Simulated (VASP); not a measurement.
# HgTe: band edges, masses and strain, part 3 of 3

Wanted: where the band edges of HgTe lie, how heavy the carriers are and how strain moves the gap. The start is a cell from a database of measured crystal structures.

VASP 6.6.1, plane waves and PAW; the level of theory is named at each step.

Still holding for the runs below: The k-mesh is coarse for a metal.

So far. Step 3 (Bands on a dense mesh): At 4.6 GPa the cell is away from the equilibrium volume of this level: left free, it would expand. Step 5 (Orbitals for bands with HSE06): The run ends at a pressure of 5.09 GPa.

The database entry behind the starting cell differs from later determinations by our own check (about 0.5 % short), so it need not match the best structure at ambient conditions.

## Step 6: Bands with HSE06

This step: HSE06; plane waves and PAW (Hg, Te) (VASP 6.6.1).

A quarter of screened exact exchange corrects much of the semilocal gap error; its cost forces a coarser mesh.

INCAR reads:

```
SYSTEM = HgTe
PREC = Accurate
ENCUT = 400
EDIFF = 1E-06
NELM = 100
ISMEAR = 0
SIGMA = 0.02
LREAL = .FALSE.
ALGO = Normal
LHFCALC = .TRUE.
AEXX = 0.25
GGA = PE
HFSCREEN = 0.2
LASPH = .TRUE.
NBANDS = 15
PRECFOCK = Fast
LORBIT = 11
LWAVE = .FALSE.
LCHARG = .FALSE.
KPAR = 4
ISIF = 2
```

POSCAR reads:

```
HgTe
1.0
    0.0000000000      3.2145000000      3.2145000000
    3.2145000000      0.0000000000      3.2145000000
    3.2145000000      3.2145000000      0.0000000000
Hg Te
1 1
Direct
    0.0000000000      0.0000000000      0.0000000000
    0.7500000000      0.7500000000      0.7500000000
```

KPOINTS reads:

```
Automatic mesh
0
Gamma
4 4 4
0 0 0
```

KPOINTS_OPT reads:

```
Line mode
8
Line-mode
Reciprocal
  0.00000000   0.00000000   0.00000000 GAMMA
  0.50000000   0.00000000   0.50000000 X

  0.50000000   0.00000000   0.50000000 X
  0.50000000   0.25000000   0.75000000 W

  0.50000000   0.25000000   0.75000000 W
  0.37500000   0.37500000   0.75000000 K

  0.37500000   0.37500000   0.75000000 K
  0.00000000   0.00000000   0.00000000 GAMMA

  0.00000000   0.00000000   0.00000000 GAMMA
  0.50000000   0.50000000   0.50000000 L

  0.50000000   0.50000000   0.50000000 L
  0.62500000   0.25000000   0.62500000 U

  0.62500000   0.25000000   0.62500000 U
  0.50000000   0.25000000   0.75000000 W

  0.50000000   0.25000000   0.75000000 W
  0.50000000   0.50000000   0.50000000 L

  0.50000000   0.50000000   0.50000000 L
  0.37500000   0.37500000   0.75000000 K

  0.62500000   0.25000000   0.62500000 U
  0.50000000   0.00000000   0.50000000 X
```

PAW data sets: Hg and Te (PBE family, release 64).

The run starts from files that an earlier step left in the folder.

The run is started by

```sh
$ mpirun -np 4 vasp_std
```

Output:

```text
[banner, memory and clock lines left out]
running    4 mpi-ranks, on    1 nodes
 distrk:  each k-point on    1 cores,    4 groups
 distr:  one band on    1 cores,    1 groups

 POSCAR found type information on POSCAR HgTe
 POSCAR found :  2 types and       2 ions
 LDA part: xc-table for (Slater+PW92), standard interpolation
 found WAVECAR, reading the header
 POSCAR, INCAR and KPOINTS ok, starting setup
 FFT: planning ... GRIDC
 FFT: planning ... GRID_SOFT
 FFT: planning ... GRID
 reading WAVECAR
 the WAVECAR file was read successfully
 initial charge from wavefunction
 entering main loop
       N       E                     dE             d eps       ncg     rms          rms(c)
DAV:   1    -0.463114178623E+01   -0.46311E+01   -0.11488E+00   240   0.900E+00    0.994E+00
DAV:   2    -0.463569735329E+01   -0.45556E-02   -0.56713E-02   261   0.253E+00    0.627E+00
DAV:   3    -0.463504346278E+01    0.65389E-03   -0.52139E-03   283   0.773E-01    0.394E+00
DAV:   4    -0.463489262130E+01    0.15084E-03   -0.37821E-04   282   0.173E-01    0.235E+00
DAV:   5    -0.463483041650E+01    0.62205E-04   -0.48453E-05   268   0.531E-02    0.141E+00
DAV:   6    -0.463481902214E+01    0.11394E-04   -0.18263E-05   261   0.315E-02    0.842E-01
DAV:   7    -0.463481962237E+01   -0.60023E-06   -0.28765E-06   275   0.147E-02
   1 F= -.46348196E+01 E0= -.46345787E+01  d E =-.481845E-03
 Start KPOINTS_OPT (optional k-point list driver)
k-point batch [1-8\80]
       N       E                     dE             ncg
DAV:   1     0.367962097278E+03   -0.14870E+04      248
DAV:   2    -0.508282685001E+03   -0.87624E+03      261
DAV:   3    -0.551568560495E+03   -0.43286E+02      289
DAV:   4    -0.552316674134E+03   -0.74811E+00      381
DAV:   5    -0.552322022839E+03   -0.53487E-02      289
DAV:   6    -0.552322065558E+03   -0.42719E-04      346
DAV:   7    -0.552322066076E+03   -0.51846E-06      211
[...]
k-point batch [73-80\80]
       N       E                     dE             ncg
DAV:   1     0.281244412301E+03   -0.38023E+04      240
DAV:   2    -0.572638410078E+03   -0.85388E+03      268
DAV:   3    -0.611172723790E+03   -0.38534E+02      282
DAV:   4    -0.611827873877E+03   -0.65515E+00      367
DAV:   5    -0.611832275127E+03   -0.44012E-02      289
DAV:   6    -0.611832299093E+03   -0.23966E-04      360
DAV:   7    -0.611832299383E+03   -0.29000E-06      218
```

The job ended after 11 min (4 MPI ranks of Intel Xeon Platinum 8488C (Sapphire Rapids), shared host; peak memory 1.2 GiB; 44 min of CPU time).

Parts of OUTCAR (step 6):

```text
   k-points           NKPTS =      8   k-points in BZ     NKDIM =     64   number of bands    NBANDS=     15

   NELECT =      18.0000    total number of electrons

  exchange ACFDT corr.  =         0.00000000  see jH, gK, PRB 81, 115126

 E-fermi :   2.8293

 k-point     1 :       0.0000    0.0000    0.0000
  band No.  band energies     occupation
    ...
      6      -5.1836      2.00000
      7       2.7607      2.00000
      8       2.8226      1.36231
      9       2.8233      1.32945
     10       2.8237      1.30824
     11       7.7935      0.00000
     12       7.7935      0.00000
     13       7.7935      0.00000
     14      10.2350      0.00000
     15      13.3568      0.00000

  Total        1.3902755      1.3902755      1.3902755     -0.0000000     -0.0000000     -0.0000000
  in kB       33.5305866     33.5305866     33.5305866     -0.0000000     -0.0000000     -0.0000000
  external PRESSURE =      33.5305866 kB  Pullay stress =       0.0000000 kB

 POSITION                                       TOTAL-FORCE (eV/Angst)
 -----------------------------------------------------------------------------------
      0.00000      0.00000      0.00000        -0.000000     -0.000000     -0.000000
      4.82175      4.82175      4.82175         0.000000      0.000000      0.000000
 -----------------------------------------------------------------------------------
    total drift:                               -0.000086     -0.000387      0.000040

  FREE ENERGIE OF THE ION-ELECTRON SYSTEM (eV)
  ---------------------------------------------------
  free  energy   TOTEN  =        -4.6348196224 eV

  energy  without entropy=       -4.6343377772  energy(sigma->0) =       -4.63457870

[... 7 parts as in an earlier step ...]

[... 9 further parts left out ...]
```

The k-mesh is coarse for exact exchange; levels may shift by about 0.1 eV on a finer one. The PAW data sets were made with PBE, which is usual practice but a small mismatch for other functionals.

Numbers from this step:

| Property | Result |
| --- | --- |
| SCF cycles | 7 |
| free energy (TOTEN) | -4.635 eV |
| energy at zero smearing | -4.635 eV |
| Fermi energy | 2.829 eV |
| pressure | 3.353 GPa |

Electronic bands along the path, in eV, zero at the Fermi level; # counts the bands kept:

```csv
point,#5,#6,#7,#8,#9,#10,#11,#12
Γ,-8.01,-0.07,-0.01,-0.01,-0.01,4.96,4.96,4.96
0.57 of the way,-7.97,-4.08,-1.74,-1.74,2.72,3.54,7.61,7.61
X,-7.46,-5.98,-2.56,-2.56,2.59,3.04,9.35,10.11
0.57 of the way,-7.35,-6.01,-2.81,-2.76,3.38,4.01,7.84,7.86
W,-7.28,-6.04,-2.96,-2.88,4.07,5.34,6.12,6.92
0.43 of the way,-7.32,-6.01,-3.15,-2.53,3.64,4.95,6.83,7.34
K,-7.36,-5.99,-3.26,-2.13,2.96,4.81,7.93,8.20
0.43 of the way,-7.95,-4.51,-2.34,-0.86,2.70,5.52,5.97,6.07
Γ,-8.01,-0.07,-0.01,-0.01,-0.01,4.96,4.96,4.96
0.57 of the way,-8.01,-4.12,-0.74,-0.74,1.52,5.74,5.74,6.15
L,-7.63,-6.04,-1.12,-1.12,1.38,5.81,5.81,7.71
0.43 of the way,-7.57,-5.93,-2.28,-1.44,2.50,5.27,6.46,7.71
U,-7.36,-5.99,-3.26,-2.13,2.96,4.81,7.93,8.20
0.43 of the way,-7.34,-6.00,-3.20,-2.38,3.38,4.88,7.19,7.55
W,-7.28,-6.04,-2.96,-2.88,4.07,5.34,6.12,6.92
0.57 of the way,-7.55,-5.91,-2.47,-1.58,2.78,5.17,6.48,7.86
L,-7.63,-6.04,-1.12,-1.12,1.38,5.81,5.81,7.71
0.43 of the way,-7.57,-5.93,-2.28,-1.44,2.50,5.27,6.46,7.71
K,-7.36,-5.99,-3.26,-2.13,2.96,4.81,7.93,8.20
jump to U,-7.36,-5.99,-3.26,-2.13,2.96,4.81,7.93,8.20
0.43 of the way,-7.40,-6.00,-2.92,-2.41,2.81,3.70,8.50,9.15
X,-7.46,-5.98,-2.56,-2.56,2.59,3.04,9.35,10.11
```

Of the projections kept (Hg, Te), the largest for each band there; the rest of the weight can lie on other orbitals:

```csv
point,#5,#6,#7,#8,#9,#10,#11,#12
Γ,Hg 1.00,Hg 0.62,Te 0.75,Te 0.75,Te 0.75,Hg 0.71,Hg 0.71,Hg 0.71
X,Hg 0.91,Hg 0.72,Te 0.74,Te 0.74,Hg 0.59,Hg 0.64,Te 0.81,Te 0.52
W,Hg 0.91,Hg 0.66,Te 0.74,Te 0.66,Te 0.56,Te 0.68,Hg 0.64,Hg 0.54
K,Hg 0.91,Hg 0.66,Te 0.69,Te 0.72,Hg 0.57,Te 0.59,Te 0.58,Te 0.56
Γ,Hg 1.00,Hg 0.62,Te 0.75,Te 0.75,Te 0.75,Hg 0.71,Hg 0.71,Hg 0.71
L,Hg 0.95,Hg 0.53,Te 0.73,Te 0.73,Hg 0.62,Hg 0.61,Hg 0.61,Te 0.63
```

The electronic bands as a text plot (rows in eV, shown from -8.0 to 5.0 only):

```
    4.7 |**            ***     ******          **             *
    4.2 |  *        ***                           **
    3.6 |   ****   **  *                        **  *          *
    3.1 |       ****    ****                 ***           **** *
    2.5 |   *******         ***             *        *    *    **
    2.0 |  *                               *          *
    1.5 |                      *    *******            ***
    0.9 | *                     ** *
    0.4 |
   -0.2 |**                    ******
   -0.7 |  *                ****     ***
   -1.2 | * *              *    ** *    *****         *****
   -1.8 |    **           *   *     *      * **      **    ***
   -2.3 |  *   ****    ***  ** *            *  **   **    *   ***
   -2.9 |   *      ****    *         *       *   ****      **  *
   -3.4 |              ****   *               ***            **
   -3.9 |    **                       *
   -4.5 |                   **
   -5.0 |      *           *           *
   -5.6 |       *         *             *
   -6.1 |        *********               ************************
   -6.6 |
   -7.2 |        *********                    *******        ****
   -7.7 |   *********   *******         ********     ************
         Γ       X    W  K        Γ      L     U  W     L   K|U X
```

## Step 7: What came out

| Property | Result |
| --- | --- |
| gap, PBE | none |
| gap with spin-orbit coupling | none |
| gap, HSE06 without spin-orbit coupling | none |

What this shows: At this level the bands overlap or touch. Masses were not obtained, since there is no gap at this level. The strain response was not obtained, since there is no gap at this level.

[Lines on the potential files, build, host, timing and source positions are cut from VASP's logs without a mark.]

[Logs are printed without paths, hosts, clocks, repeated set-up lines and the standing remarks that a program may print on its own settings, such as how far it seeks lower states.]

[Hosts, paths, dates, database ids (printed as entryN), source tags and the programs' standing remarks are cut or masked in the printed files.]

[In band tables of VASP the shares of atoms and orbitals are scaled to a sum of 1 inside the atoms' spheres.]
